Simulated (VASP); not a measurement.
# Sc6Te2Ru (P-62m) in VASP: a series of runs

Runs on Sc6Te2Ru. Level: PBEsol. Tasks: single point.

Program: VASP 6.6.1. These are calculated values, not measurements. Logs are shortened: lines on timing, memory, paths and dates and some standing lists are left out, and cuts for length are marked.

### Step 1. The cell of the first run

It takes space group P-62m (No. 189, hexagonal). Conventional cell: a = 7.734 Å, b = 7.734 Å, c = 3.810 Å, α = 90.00°, β = 90.00°, γ = 120.00°. Sc (site symmetry m2m) has 2 Ru at 2.65 Å and 2 Te at 3.01 Å and 8 Sc at 3.19 to 3.47 Å within 3.5 Å. Sc (site symmetry m2m) has 1 Ru at 3.00 Å and 4 Te at 3.06 Å and 8 Sc at 3.24 to 3.81 Å within 3.9 Å. Within 4.0 Å of Te (site symmetry -6) lie 9 Sc at 3.01 to 3.06 Å and 2 Te at 3.81 Å. Within 3.5 Å of Ru (site symmetry -62m) lie 9 Sc at 2.65 to 3.00 Å.

### Step 2. Single point, PBEsol (21.93 Å³/atom)

Input file INCAR:

```
PREC = Accurate
ENCUT = 520
EDIFF = 1E-6
ISMEAR = 0
SIGMA = 0.1
LREAL = False
LASPH = True
NELM = 60
ALGO = Fast
ISIF = 2
LWAVE = False
LCHARG = False
GGA = PS
NBANDS = 56
```

Input file KPOINTS:

```
Automatic mesh
0
Gamma
  6 6 10
```

Input file POSCAR:

```
Sc6Te2Ru
1.0
    7.7338364399      0.0000000000      0.0000000000
   -3.8669182200      6.6976988257      0.0000000000
    0.0000000000      0.0000000000      3.8102124688
Sc Te Ru
6 2 1
Direct
    0.2380509006      0.0000000000      0.5000000000
    0.0000000000      0.2380509006      0.5000000000
    0.7619490994      0.7619490994      0.5000000000
    0.6123625816      0.0000000000      0.0000000000
    0.0000000000      0.6123625816      0.0000000000
    0.3876374184      0.3876374184      0.0000000000
    0.3333333333      0.6666666667      0.5000000000
    0.6666666667      0.3333333333      0.5000000000
    0.0000000000      0.0000000000      0.0000000000
```

Potentials or basis: VASP PAW PBE potentials, release 64 (Sc_sv, Te, Ru_pv).

The run is started by

```sh
$ cat potpaw_PBE.64/Sc_sv/POTCAR potpaw_PBE.64/Te/POTCAR potpaw_PBE.64/Ru_pv/POTCAR > POTCAR
$ mpirun -np 1 vasp_std > vasp.out
```

OUTCAR:

```text
PREC = Accurate
   ENCUT = 520
   EDIFF = 1E-6
   ISMEAR = 0
   LREAL = False
   LASPH = True
   NELM = 60
   ISIF = 2
   GGA = PS

 ion  position               nearest neighbor table
   1  0.238  0.000  0.500-   9 2.65   9 2.65   7 3.01   8 3.01   3 3.19   2 3.19   5 3.24   5 3.24
                             6 3.24   6 3.24
   2  0.000  0.238  0.500-   9 2.65   9 2.65   8 3.01   7 3.01   1 3.19   3 3.19   6 3.24   6 3.24
                             4 3.24   4 3.24
   3  0.762  0.762  0.500-   9 2.65   9 2.65   7 3.01   8 3.01   1 3.19   2 3.19   5 3.24   5 3.24
                             4 3.24   4 3.24
   4  0.612  0.000  0.000-   9 3.00   8 3.06   8 3.06   7 3.06   7 3.06   2 3.24   2 3.24   3 3.24
                             3 3.24
   5  0.000  0.612  0.000-   9 3.00   7 3.06   7 3.06   8 3.06   8 3.06   3 3.24   3 3.24   1 3.24
                             1 3.24
   6  0.388  0.388  0.000-   9 3.00   8 3.06   8 3.06   7 3.06   7 3.06   2 3.24   2 3.24   1 3.24
                             1 3.24
   7  0.333  0.667  0.500-   1 3.01   2 3.01   3 3.01   5 3.06   5 3.06   4 3.06   4 3.06   6 3.06
                             6 3.06
   8  0.667  0.333  0.500-   2 3.01   1 3.01   3 3.01   4 3.06   4 3.06   5 3.06   5 3.06   6 3.06
                             6 3.06
   9  0.000  0.000  0.000-   1 2.65   1 2.65   3 2.65   3 2.65   2 2.65   2 2.65   4 3.00   6 3.00
                             5 3.00

  LATTYP: Found a hexagonal cell.
 ALAT       =     7.7338364399
 C/A-ratio  =     0.4926678368

  Lattice vectors:

 A1 = (   7.7338364399,   0.0000000000,   0.0000000000)
 A2 = (  -3.8669182200,   6.6976988257,   0.0000000000)
 A3 = (   0.0000000000,   0.0000000000,   3.8102124688)

Analysis of symmetry for initial positions (statically):
=====================================================================
 Subroutine PRICEL returns:
 Original cell was already a primitive cell.

 Routine SETGRP: Setting up the symmetry group for a
 hexagonal supercell.

 Subroutine GETGRP returns: Found 12 space group operations
 (whereof 12 operations were pure point group operations)
 out of a pool of 24 trial point group operations.

The static configuration has the point symmetry D_3h.

Analysis of symmetry for dynamics (positions and initial velocities):
=====================================================================
 Subroutine PRICEL returns:
 Original cell was already a primitive cell.

 Routine SETGRP: Setting up the symmetry group for a
 hexagonal supercell.

 Subroutine GETGRP returns: Found 12 space group operations
 (whereof 12 operations were pure point group operations)
 out of a pool of 24 trial point group operations.

The dynamic configuration has the point symmetry D_3h.

 Subroutine INISYM returns: Found 12 space group operations
 (whereof 12 operations are pure point group operations),
 and found     1 'primitive' translations

----------------------------------------------------------------------------------------

                                     Primitive cell

  volume of cell :     197.3648

  direct lattice vectors                    reciprocal lattice vectors
     7.733836440  0.000000000  0.000000000     0.129301933  0.074652506  0.000000000
    -3.866918220  6.697698826  0.000000000     0.000000000  0.149305011  0.000000000
     0.000000000  0.000000000  3.810212469     0.000000000  0.000000000  0.262452556

  length of vectors
     7.733836440  7.733836440  3.810212469     0.149305011  0.149305011  0.262452556

  position of ions in fractional coordinates (direct lattice)
     0.238050901  0.000000000  0.500000000
     0.000000000  0.238050901  0.500000000
     0.761949099  0.761949099  0.500000000
     0.612362582  0.000000000  0.000000000
     0.000000000  0.612362582  0.000000000
     0.387637418  0.387637418  0.000000000
     0.333333333  0.666666667  0.500000000
     0.666666667  0.333333333  0.500000000
     0.000000000  0.000000000  0.000000000

  ion indices of the primitive-cell ions
   primitive index   ion index
                 1           1
                 2           2
                 3           3
                 4           4
                 5           5
                 6           6
                 7           7
                 8           8
                 9           9

----------------------------------------------------------------------------------------

 KPOINTS: Automatic mesh

Automatic generation of k-mesh.
 Grid dimensions read from file:
 generate k-points for:    6    6   10

 Generating k-lattice:

  Cartesian coordinates                     Fractional coordinates (reciprocal lattice)
     0.021550322  0.012442084  0.000000000     0.166666667  0.000000000  0.000000000
     0.000000000  0.024884169  0.000000000     0.000000000  0.166666667  0.000000000
     0.000000000  0.000000000  0.026245256     0.000000000  0.000000000  0.100000000

  Length of vectors
     0.024884169  0.024884169  0.026245256

  Shift w.r.t. Gamma in fractional coordinates (k-lattice)
     0.000000000  0.000000000  0.000000000

 Subroutine IBZKPT returns following result:
 ===========================================

 Found     42 irreducible k-points:

 Following reciprocal coordinates:
            Coordinates               Weight
  0.000000  0.000000  0.000000      1.000000
  0.166667  0.000000  0.000000      6.000000
  0.333333  0.000000  0.000000      6.000000
  0.500000  0.000000  0.000000      3.000000
  0.166667  0.166667  0.000000      6.000000
  0.333333  0.166667  0.000000     12.000000
[... 16 lines left out ...]
  0.166667  0.000000  0.300000     12.000000
  0.333333  0.000000  0.300000     12.000000
 [... further k-points ...]
   k-points           NKPTS =     42   k-points in BZ     NKDIM =     42   number of bands    NBANDS=     56
   number of dos      NEDOS =    301   number of ions     NIONS =      9
   total plane-waves  NPLWV = 100800
   dimension x,y,z NGX =    60 NGY =   60 NGZ =   28
   dimension x,y,z NGXF=   120 NGYF=  120 NGZF=   56
   ions per type =               6   2   1
   NGX,Y,Z   is equivalent  to a cutoff of  12.90, 12.90, 12.22 a.u.
   NGXF,Y,Z  is equivalent  to a cutoff of  25.80, 25.80, 24.43 a.u.
 SYSTEM =  unknown system
   PREC   = accura    normal or accurate (medium, high low for compatibility)
   ISTART =      0    job   : 0-new  1-cont  2-samecut
   ICHARG =      2    charge: 1-file 2-atom 10-const
   ISPIN  =      1    spin polarized calculation?
   LNONCOLLINEAR =      F non collinear calculations
   LSORBIT =      F    spin-orbit coupling
   LASPH  =      T    aspherical Exc in radial PAW
   ENCUT  =  520.0 eV  38.22 Ry    6.18 a.u.  14.38 14.38  7.08*2*pi/ulx,y,z
   NELM   =     60;   NELMIN=  2; NELMDL= -5     # of ELM steps
   EDIFF  = 0.1E-05   stopping-criterion for ELM
   LREAL  =      F    real-space projection
   EDIFFG = 0.1E-04   stopping-criterion for IOM
   NSW    =      0    number of steps for IOM
   IBRION =     -1    ionic relax: 0-MD 1-quasi-New 2-CG
   NFREE  =      0    steps in history (QN), initial steepest desc. (CG)
   ISIF   =      2    stress and relaxation
   ISYM   =      2    0-nonsym 1-usesym 2-fastsym
   POTIM  = 0.5000    time-step for ionic-motion
   TEBEG  =    0.0;   TEEND  =   0.0 temperature during run
   PSTRESS=    0.0 pullay stress
   NELECT =      92.0000    total number of electrons
   NUPDOWN=      -1.0000    fix difference up-down
   EMIN   =  10.00;   EMAX   =-10.00  energy-range for DOS
   EFERMI =   0.00;   METHOD = LEGACY
   ISMEAR =     0;   SIGMA  =   0.10  broadening in eV -4-tet -1-fermi 0-gaus
   EFERMI_NEDOS =   21; number of points for ismear=-14 and -15
   IALGO  =     68    algorithm
   IMIX   =      4    mixing-type and parameters
     AMIX     =   0.40;   BMIX     =  1.00
     AMIX_MAG =   1.60;   BMIX_MAG =  1.00
  volume/ion in A,a.u.               =      21.93       147.99
  Fermi-wavevector in a.u.,A,eV,Ry     =   1.269348  2.398721 21.922324  1.611245
  Thomas-Fermi vector in A             =   2.402394
   LORBIT       =      0    0 simple, 1 ext, 2 COOP (PROOUT), +10 PAW based schemes
   GGA     = PS    functional components
   LHFCALC =     F    Hartree Fock is set to
   AEXX    =    0.0000 exact exchange contribution
   IVDW    =     0    specifies the selected vdW correction
   LEPSILON=     F    determine dielectric tensor
   LRPA    =     F    only Hartree local field effects (RPA)
 non-spin polarized calculation
 RMM-DIIS sequential band-by-band and
 Gauss-broadening in eV      SIGMA  =   0.10
  energy-cutoff  :      520.00
  volume of cell :      197.36
 maximum number of plane-waves:      5366
 NGX is ok and might be reduce to    60
   NGX = 29   NGY = 29   NGZ = 15

 number of electron      91.9999991 magnetization

 Free energy of the ion-electron system (eV)
  ---------------------------------------------------
  ext. energy  EPLUGINS =         0.00000000
  ---------------------------------------------------
  free energy    TOTEN  =       -63.66125318 eV

  energy without entropy =      -63.61514932  energy(sigma->0) =      -63.63820125

 E-fermi :   6.4493     XC(G=0): -10.7199

 val. band max:        6.4433095680   @ k =   0.3333   0.1667   0.4000
 cond. band min:       6.4524867709   @ k =   0.3333   0.0000   0.2000
 fundamental gap:      0.0091772029
 Fermi energy:         6.4492834495

 k-point     1 :       0.0000    0.0000    0.0000
  band No.  band energies     occupation
      1     -43.1429      2.00000
      2     -43.1401      2.00000
      3     -43.1401      2.00000
      4     -42.6599      2.00000
      5     -42.6431      2.00000
      6     -42.6431      2.00000
[... 48 lines left out ...]
     55       8.0490      0.00000
     56       8.2461      0.00000

 k-point     2 :       0.1667    0.0000    0.0000
  band No.  band energies     occupation
      1     -43.1427      2.00000
      2     -43.1403      2.00000
      3     -43.1402      2.00000
      4     -42.6601      2.00000
      5     -42.6431      2.00000
      6     -42.6430      2.00000
[... 48 lines left out ...]
     55       8.0299      0.00000
     56       8.2414      0.00000

 k-point     3 :       0.3333    0.0000    0.0000
  band No.  band energies     occupation
      1     -43.1421      2.00000
      2     -43.1407      2.00000
      3     -43.1404      2.00000
      4     -42.6604      2.00000
      5     -42.6430      2.00000
      6     -42.6428      2.00000
[... 1172 lines left out ...]
 k-point    23 :       0.1667    0.0000    0.3000
  band No.  band energies     occupation
      1     -43.1398      2.00000
      2     -43.1383      2.00000
      3     -43.1382      2.00000
      4     -42.6628      2.00000
      5     -42.6400      2.00000
      6     -42.6399      2.00000
[... 48 lines left out ...]
     55       7.9532      0.00000
     56       8.5967      0.00000

 k-point    24 :       0.3333    0.0000    0.3000
  band No.  band energies     occupation
      1     -43.1395      2.00000
      2     -43.1385      2.00000
      3     -43.1383      2.00000
      4     -42.6629      2.00000
      5     -42.6399      2.00000
      6     -42.6399      2.00000
[... 48 lines left out ...]
     55       8.0509      0.00000
     56       8.6036      0.00000

 [... further k-points ...]

------------------------ aborting loop because EDIFF is reached ----------------------------------------

  FORCE on cell =-STRESS in cart. coord.  units (eV):
  Direction    XX          YY          ZZ          XY          YZ          ZX
  --------------------------------------------------------------------------------------
  -------------------------------------------------------------------------------------
  Total       -2.5447925     -2.5447925     -2.4779194      0.0000000      0.0000000      0.0000000
  in kB      -20.6582325    -20.6582325    -20.1153675      0.0000000      0.0000000      0.0000000
  external PRESSURE =     -20.4772775 kB  Pullay stress =       0.0000000 kB

 VOLUME and BASIS-vectors are now :
 -----------------------------------------------------------------------------
  energy-cutoff  :      520.00
  volume of cell :      197.36
      direct lattice vectors                 reciprocal lattice vectors
     7.733836440  0.000000000  0.000000000     0.129301933  0.074652506  0.000000000
    -3.866918220  6.697698826  0.000000000     0.000000000  0.149305011  0.000000000
     0.000000000  0.000000000  3.810212469     0.000000000  0.000000000  0.262452556

 POSITION                                       TOTAL-FORCE (eV/Angst)
 -----------------------------------------------------------------------------------
      1.84105      0.00000      1.90511         0.019061     -0.000000      0.000000
     -0.92052      1.59439      1.90511        -0.009531      0.016508      0.000000
      2.94639      5.10331      1.90511        -0.009531     -0.016508      0.000000
      4.73591      0.00000      0.00000         0.005541     -0.000000     -0.000000
     -2.36796      4.10142      0.00000        -0.002770      0.004798      0.000000
      1.49896      2.59628      0.00000        -0.002770     -0.004798      0.000000
     -0.00000      4.46513      1.90511         0.000000     -0.000000      0.000000
      3.86692      2.23257      1.90511         0.000000     -0.000000      0.000000
      0.00000      0.00000      0.00000         0.000000     -0.000000      0.000000
 -----------------------------------------------------------------------------------
    total drift:                                0.000002      0.000003     -0.000001

  FREE ENERGIE OF THE ION-ELECTRON SYSTEM (eV)
  ---------------------------------------------------
  free  energy   TOTEN  =       -63.6612531753 eV

  energy  without entropy=      -63.6151493212  energy(sigma->0) =      -63.63820125
```

It took 11 min on 1 thread of AMD EPYC 9R14 (Zen 4), shared host; peak memory 0.54 GiB.

Results:

```
Free energy            : -63.6613 eV
Pressure               : -2.0 GPa
Largest force          : 0.019 eV/Å
Band gap on the k mesh : zero (bands 46 and 47 overlap by 0.52 eV)
```

Forces in eV/Å, atoms in the order of the input:
```
Sc   0.019  0.000  0.000
Sc  -0.010  0.017  0.000
Sc  -0.010 -0.017  0.000
Sc   0.006  0.000  0.000
Sc  -0.003  0.005  0.000
Sc  -0.003 -0.005  0.000
Te   0.000  0.000  0.000
Te   0.000  0.000  0.000
Ru   0.000  0.000  0.000
```

Levels at points of the mesh, in eV from the Fermi level:
```tsv
k point	band 42	band 43	band 44	band 45	band 46	band 47	band 48	band 49	band 50	band 51
(0.00, 0.00, 0.00)	-1.62	-1.62	-1.04	0.27	0.27	0.85	0.86	1.06	1.09	1.20
(0.50, 0.00, 0.00)	-1.49	-1.31	-0.61	-0.48	-0.42	0.69	0.85	1.03	1.06	1.26
(0.00, 0.00, 0.50)	-1.35	-0.48	-0.48	-0.26	-0.26	-0.25	0.48	0.48	0.61	0.61
(0.50, 0.00, 0.50)	-1.32	-0.97	-0.57	-0.34	-0.30	-0.09	0.11	0.27	0.40	0.42
```

Caveat: the PAW data sets were made with another functional, which shifts forces and pressure a little; spin-orbit coupling is left out, which moves the levels of the heavy elements.

(Part 1 of 2 ends here.)
